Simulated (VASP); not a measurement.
# YRh2 (Fd-3m) in VASP: notebook, part 2 of 2

VASP 6.6.1.

### Step 4. Single point, r2SCAN (16.51 Å³/atom)

This run uses another cell than the first one, of 16.51 Å³/atom.

The input, POSCAR:

```
YRh2
1.0
    0.0000000000      3.6724683216      3.6724683216
    3.6724683216      0.0000000000      3.6724683216
    3.6724683216      3.6724683216      0.0000000000
Y Rh
2 4
Direct
    0.0000000000      0.0000000000      0.0000000000
    0.2500000000      0.2500000000      0.2500000000
    0.6250000000      0.6250000000      0.6250000000
    0.1250000000      0.6250000000      0.6250000000
    0.6250000000      0.6250000000      0.1250000000
    0.6250000000      0.1250000000      0.6250000000
```

The input, INCAR.step1:

```
SYSTEM = YRh2
ALGO = Normal
EDIFF = 1E-4
ENCUT = 520
GGA = PE
ISMEAR = 0
LASPH = .TRUE.
LCHARG = .FALSE.
LREAL = .FALSE.
LWAVE = .TRUE.
NBANDS = 50
NELM = 60
PREC = Accurate
SIGMA = 0.1
```

The input, INCAR.step2:

```
SYSTEM = YRh2
ALGO = Normal
EDIFF = 1E-6
ENCUT = 520
ISIF = 2
ISMEAR = 0
ISTART = 1
LASPH = .TRUE.
LCHARG = .FALSE.
LMIXTAU = .TRUE.
LREAL = .FALSE.
LWAVE = .FALSE.
METAGGA = R2SCAN
NBANDS = 50
NELM = 60
PREC = Accurate
SIGMA = 0.1
```

The input, KPOINTS:

```
k-points
0
G
  8 8 8
  0 0 0
```

Potentials or basis: VASP PAW PBE potentials, release 64 (Y_sv, Rh_pv).

On the command line:

```console
$ cat potpaw_PBE.64/Y_sv/POTCAR potpaw_PBE.64/Rh_pv/POTCAR > POTCAR
$ cp INCAR.step1 INCAR
$ mpirun -np 1 vasp_std > vasp.out
$ cp INCAR.step2 INCAR
$ mpirun -np 1 vasp_std > vasp.out
```

OUTCAR:

```text
SYSTEM = YRh2
   EDIFF = 1E-6
   ENCUT = 520
   ISIF = 2
   ISMEAR = 0
   ISTART = 1
   LASPH = .TRUE.
   LREAL = .FALSE.
   METAGGA = R2SCAN
   NELM = 60
   PREC = Accurate

 ion  position               nearest neighbor table
   1  0.000  0.000  0.000-   3 3.05   5 3.05   6 3.05   3 3.05   4 3.05   5 3.05   3 3.05   4 3.05
                             6 3.05   4 3.05   5 3.05   6 3.05   2 3.18   2 3.18   2 3.18   2 3.18
   2  0.250  0.250  0.250-   4 3.05   5 3.05   6 3.05   3 3.05   4 3.05   6 3.05   3 3.05   4 3.05
                             5 3.05   3 3.05   5 3.05   6 3.05   1 3.18   1 3.18   1 3.18   1 3.18
   3  0.625  0.625  0.625-   4 2.60   5 2.60   6 2.60   5 2.60   6 2.60   4 2.60   1 3.05   2 3.05
                             1 3.05   2 3.05   1 3.05   2 3.05
   4  0.125  0.625  0.625-   3 2.60   5 2.60   6 2.60   3 2.60   5 2.60   6 2.60   2 3.05   1 3.05
                             1 3.05   2 3.05   2 3.05   1 3.05
   5  0.625  0.625  0.125-   3 2.60   3 2.60   4 2.60   6 2.60   6 2.60   4 2.60   1 3.05   2 3.05
                             1 3.05   2 3.05   1 3.05   2 3.05
   6  0.625  0.125  0.625-   3 2.60   5 2.60   3 2.60   4 2.60   5 2.60   4 2.60   2 3.05   1 3.05
                             2 3.05   2 3.05   1 3.05   1 3.05

  LATTYP: Found a face centered cubic cell.
 ALAT       =     7.3449366432

  Lattice vectors:

 A1 = (   0.0000000000,   3.6724683216,   3.6724683216)
 A2 = (   3.6724683216,   0.0000000000,   3.6724683216)
 A3 = (   3.6724683216,   3.6724683216,   0.0000000000)

Analysis of symmetry for initial positions (statically):
=====================================================================
 Subroutine PRICEL returns:
 Original cell was already a primitive cell.

 Routine SETGRP: Setting up the symmetry group for a
 face centered cubic supercell.

 Subroutine GETGRP returns: Found 48 space group operations
 (whereof 24 operations were pure point group operations)
 out of a pool of 48 trial point group operations.

The static configuration has the point symmetry T_d .
 The point group associated with its full space group is O_h .

[... 138 lines left out ...]
   IALGO  =     38    algorithm
   IMIX   =      4    mixing-type and parameters
     AMIX     =   0.40;   BMIX     =  1.00
     AMIX_MAG =   1.60;   BMIX_MAG =  1.00
  volume/ion in A,a.u.               =      16.51       111.42
  Fermi-wavevector in a.u.,A,eV,Ry     =   1.537133  2.904760 32.147536  2.362777
  Thomas-Fermi vector in A             =   2.643684
   LORBIT       =      0    0 simple, 1 ext, 2 COOP (PROOUT), +10 PAW based schemes
   METAGGA = R2SCAN    functional components
   LHFCALC =     F    Hartree Fock is set to
   AEXX    =    0.0000 exact exchange contribution
   IVDW    =     0    specifies the selected vdW correction
   LEPSILON=     F    determine dielectric tensor
   LRPA    =     F    only Hartree local field effects (RPA)
 non-spin polarized calculation
 Gauss-broadening in eV      SIGMA  =   0.10
  energy-cutoff  :      520.00
  volume of cell :       99.06
 maximum number of plane-waves:      2698
   NGX = 19   NGY = 19   NGZ = 19

 number of electron      81.9999997 magnetization

 Free energy of the ion-electron system (eV)
  ---------------------------------------------------
  ext. energy  EPLUGINS =         0.00000000
  ---------------------------------------------------
  free energy    TOTEN  =      -141.61468527 eV

  energy without entropy =     -141.60612871  energy(sigma->0) =     -141.61040699

 E-fermi :   8.9170     XC(G=0): -13.6825

 val. band max:        8.8807002017   @ k =   0.2500   0.2500   0.0000
 cond. band min:       9.0169324109   @ k =  -0.3750   0.3750   0.1250
 fundamental gap:      0.1362322091
 Fermi energy:         8.9170260398

 k-point     1 :       0.0000    0.0000    0.0000
  band No.  band energies     occupation
      1     -39.4770      2.00000
      2     -38.9840      2.00000
      3     -38.9840      2.00000
      4     -38.9840      2.00000
      5     -38.8204      2.00000
      6     -38.8204      2.00000
[... 1261 lines left out ...]
     49      12.3377      0.00000
     50      12.7662      0.00000

 [... further k-points ...]
[... 5 lines left out ...]
  --------------------------------------------------------------------------------------
  -------------------------------------------------------------------------------------
  Total        7.4611888      7.4611888      7.4611888      0.0000000     -0.0000000      0.0000000
  in kB      120.6742031    120.6742031    120.6742031      0.0000000     -0.0000000      0.0000000
  external PRESSURE =     120.6742031 kB  Pullay stress =       0.0000000 kB

 VOLUME and BASIS-vectors are now :
 -----------------------------------------------------------------------------
  energy-cutoff  :      520.00
  volume of cell :       99.06
      direct lattice vectors                 reciprocal lattice vectors
     0.000000000  3.672468322  3.672468322    -0.136148213  0.136148213  0.136148213
     3.672468322  0.000000000  3.672468322     0.136148213 -0.136148213  0.136148213
     3.672468322  3.672468322  0.000000000     0.136148213  0.136148213 -0.136148213

 POSITION                                       TOTAL-FORCE (eV/Angst)
 -----------------------------------------------------------------------------------
      0.00000      0.00000      0.00000        -0.000000     -0.000000     -0.000000
      1.83623      1.83623      1.83623         0.000000      0.000000      0.000000
      4.59059      4.59059      4.59059        -0.000000      0.000000      0.000000
      4.59059      2.75435      2.75435        -0.000000      0.000000      0.000000
      2.75435      2.75435      4.59059        -0.000000      0.000000      0.000000
      2.75435      4.59059      2.75435        -0.000000      0.000000      0.000000
 -----------------------------------------------------------------------------------
    total drift:                                0.000000      0.000000      0.000000

  FREE ENERGIE OF THE ION-ELECTRON SYSTEM (eV)
  ---------------------------------------------------
  free  energy   TOTEN  =      -141.6146852709 eV

  energy  without entropy=     -141.6061287080  energy(sigma->0) =     -141.61040699
```

OUTCAR.step1:

```text
SYSTEM = YRh2
   EDIFF = 1E-4
   ENCUT = 520
   GGA = PE
   ISMEAR = 0
   LASPH = .TRUE.
   LREAL = .FALSE.
   NELM = 60
[... 1514 lines left out ...]
      4.59059      2.75435      2.75435        -0.000000      0.000000      0.000000
      2.75435      2.75435      4.59059        -0.000000      0.000000     -0.000000
      2.75435      4.59059      2.75435        -0.000000      0.000000     -0.000000
 -----------------------------------------------------------------------------------
    total drift:                                0.000000      0.000000      0.000000

  FREE ENERGIE OF THE ION-ELECTRON SYSTEM (eV)
  ---------------------------------------------------
  free  energy   TOTEN  =       -45.9692638048 eV

  energy  without entropy=      -45.9597557131  energy(sigma->0) =      -45.96450976
```

OSZICAR.step1:

```text
N       E                     dE             d eps       ncg     rms          rms(c)
DAV:   1     0.922145723837E+03    0.92215E+03   -0.48924E+04  2908   0.181E+03
DAV:   2    -0.582506212290E+01   -0.92797E+03   -0.90137E+03  3144   0.546E+02
DAV:   3    -0.464959940895E+02   -0.40671E+02   -0.39395E+02  4028   0.106E+02
DAV:   4    -0.480287828710E+02   -0.15328E+01   -0.15191E+01  3980   0.151E+01
DAV:   5    -0.480602354998E+02   -0.31453E-01   -0.31438E-01  3592   0.219E+00    0.553E+01
DAV:   6    -0.463795158399E+02    0.16807E+01   -0.42810E+00  3010   0.127E+01    0.295E+01
DAV:   7    -0.464639934470E+02   -0.84478E-01   -0.36408E+00  3664   0.675E+00    0.208E+01
DAV:   8    -0.459894150117E+02    0.47458E+00   -0.20124E+00  3426   0.738E+00    0.497E+00
DAV:   9    -0.459720499069E+02    0.17365E-01   -0.24790E-01  3082   0.276E+00    0.163E+00
DAV:  10    -0.459690821682E+02    0.29677E-02   -0.19704E-02  3552   0.631E-01    0.304E-01
DAV:  11    -0.459693012754E+02   -0.21911E-03   -0.14069E-03  2940   0.191E-01    0.225E-01
DAV:  12    -0.459692638048E+02    0.37471E-04   -0.11119E-04  1914   0.560E-02
   1 F= -.45969264E+02 E0= -.45964510E+02  d E =-.950809E-02
```

It took 14 min on 1 thread of Oxide Virtual Turin-like, shared host; peak memory 0.31 GiB.

Results:

```yaml
Free_energy: -141.6147 eV
Pressure: 12.1 GPa
Band_gap_on_the_k_mesh: zero (bands 41 and 42 overlap by 1.18 eV)
```

Levels at points of the mesh, in eV from the Fermi level:
```tsv
k point	band 38	band 39	band 40	band 41	band 42	band 43	band 44	band 45
(0.00, 0.00, 0.00)	-0.85	-0.59	-0.59	0.47	0.47	0.47	1.67	1.67
(0.50, 0.00, 0.00)	-0.97	-0.97	-0.51	-0.51	1.28	1.28	1.67	1.92
(0.50, 0.50, 0.00)	-2.08	-0.77	-0.77	-0.71	-0.71	0.76	0.76	2.55
```

Caveat: the cell stands under pressure; the PAW data sets were made with another functional, which shifts forces and pressure a little.

### Step 5. Single point, r2SCAN (17.04 Å³/atom)

This run uses another cell than the first one, of 17.04 Å³/atom.

Edit POSCAR of step 4 so:

```diff
@@ -2,5 +2,5 @@
 1.0
-    0.0000000000      3.6724683216      3.6724683216
-    3.6724683216      0.0000000000      3.6724683216
-    3.6724683216      3.6724683216      0.0000000000
+    0.0000000000      3.7111287239      3.7111287239
+    3.7111287239      0.0000000000      3.7111287239
+    3.7111287239      3.7111287239      0.0000000000
 Y Rh
```

The input, INCAR.step1:

```
SYSTEM = YRh2
  ALGO = Normal
  EDIFF = 1E-4
  ENCUT = 520
  GGA = PE
  ISMEAR = 0
  LASPH = .TRUE.
  LCHARG = .FALSE.
  LREAL = .FALSE.
  LWAVE = .TRUE.
  NBANDS = 50
  NELM = 80
  PREC = Accurate
  SIGMA = 0.1
```

The input, INCAR.step2:

```
SYSTEM = YRh2
  ALGO = Normal
  EDIFF = 1E-6
  ENCUT = 520
  ISIF = 2
  ISMEAR = 0
  ISTART = 1
  LASPH = .TRUE.
  LCHARG = .TRUE.
  LELF = .TRUE.
  LMIXTAU = .TRUE.
  LREAL = .FALSE.
  LVHAR = .TRUE.
  LWAVE = .FALSE.
  METAGGA = R2SCAN
  NBANDS = 50
  NELM = 80
  PREC = Accurate
  SIGMA = 0.1
```

KPOINTS is that of step 4.

On the command line:

```console
$ cat potpaw_PBE.64/Y_sv/POTCAR potpaw_PBE.64/Rh_pv/POTCAR > POTCAR
$ cp INCAR.step1 INCAR
$ mpirun -np 1 vasp_std > vasp.out
$ cp INCAR.step2 INCAR
$ mpirun -np 1 vasp_std > vasp.out
```

It took 16 min on 1 thread of Oxide Virtual Turin-like, shared host; peak memory 0.31 GiB.

The run converged. Its results:

```yaml
Free_energy: -141.7962 eV
Pressure: 6.0 GPa
Band_gap_on_the_k_mesh: zero (bands 41 and 42 overlap by 1.14 eV)
```

Levels at points of the mesh, in eV from the Fermi level:
```csv
k point,band 37,band 38,band 39,band 40,band 41,band 42,band 43,band 44,band 45,band 46
"(0.00, 0.00, 0.00)",-0.81,-0.81,-0.52,-0.52,0.46,0.46,0.46,1.58,1.58,1.58
"(0.50, 0.00, 0.00)",-0.97,-0.93,-0.93,-0.49,-0.49,1.30,1.30,1.58,1.87,1.97
"(0.50, 0.50, 0.00)",-2.04,-2.04,-0.74,-0.74,-0.68,-0.68,0.73,0.73,2.50,2.50
```

Caveat: the cell stands under pressure; the PAW data sets were made with another functional, which shifts forces and pressure a little.

### Step 6. Summary

```csv
cell,gap on the mesh (eV),pressure (GPa)
"a = 5.081 Å, angles 60.0°, 6 atoms",none,29.4
"a = 5.138 Å, angles 60.0°, 6 atoms",none,20.2
"a = 5.194 Å, angles 60.0°, 6 atoms",none,12.1
"a = 5.248 Å, angles 60.0°, 6 atoms",none,6.0
```

Alike in all rows: task single point; level r2SCAN; potentials or basis VASP PAW PBE potentials, release 64 (Y_sv, Rh_pv); no spin polarisation; k mesh 8 × 8 × 8; cutoff (eV) 520; smearing gaussian 0.1 eV.

Caveats: the cell stands under pressure; the PAW data sets were made with another functional, which shifts forces and pressure a little.

Absolute energies hang on the potentials; compare differences alone.

The gap in the log of VASP goes by the Fermi energy; the results here count the filled bands.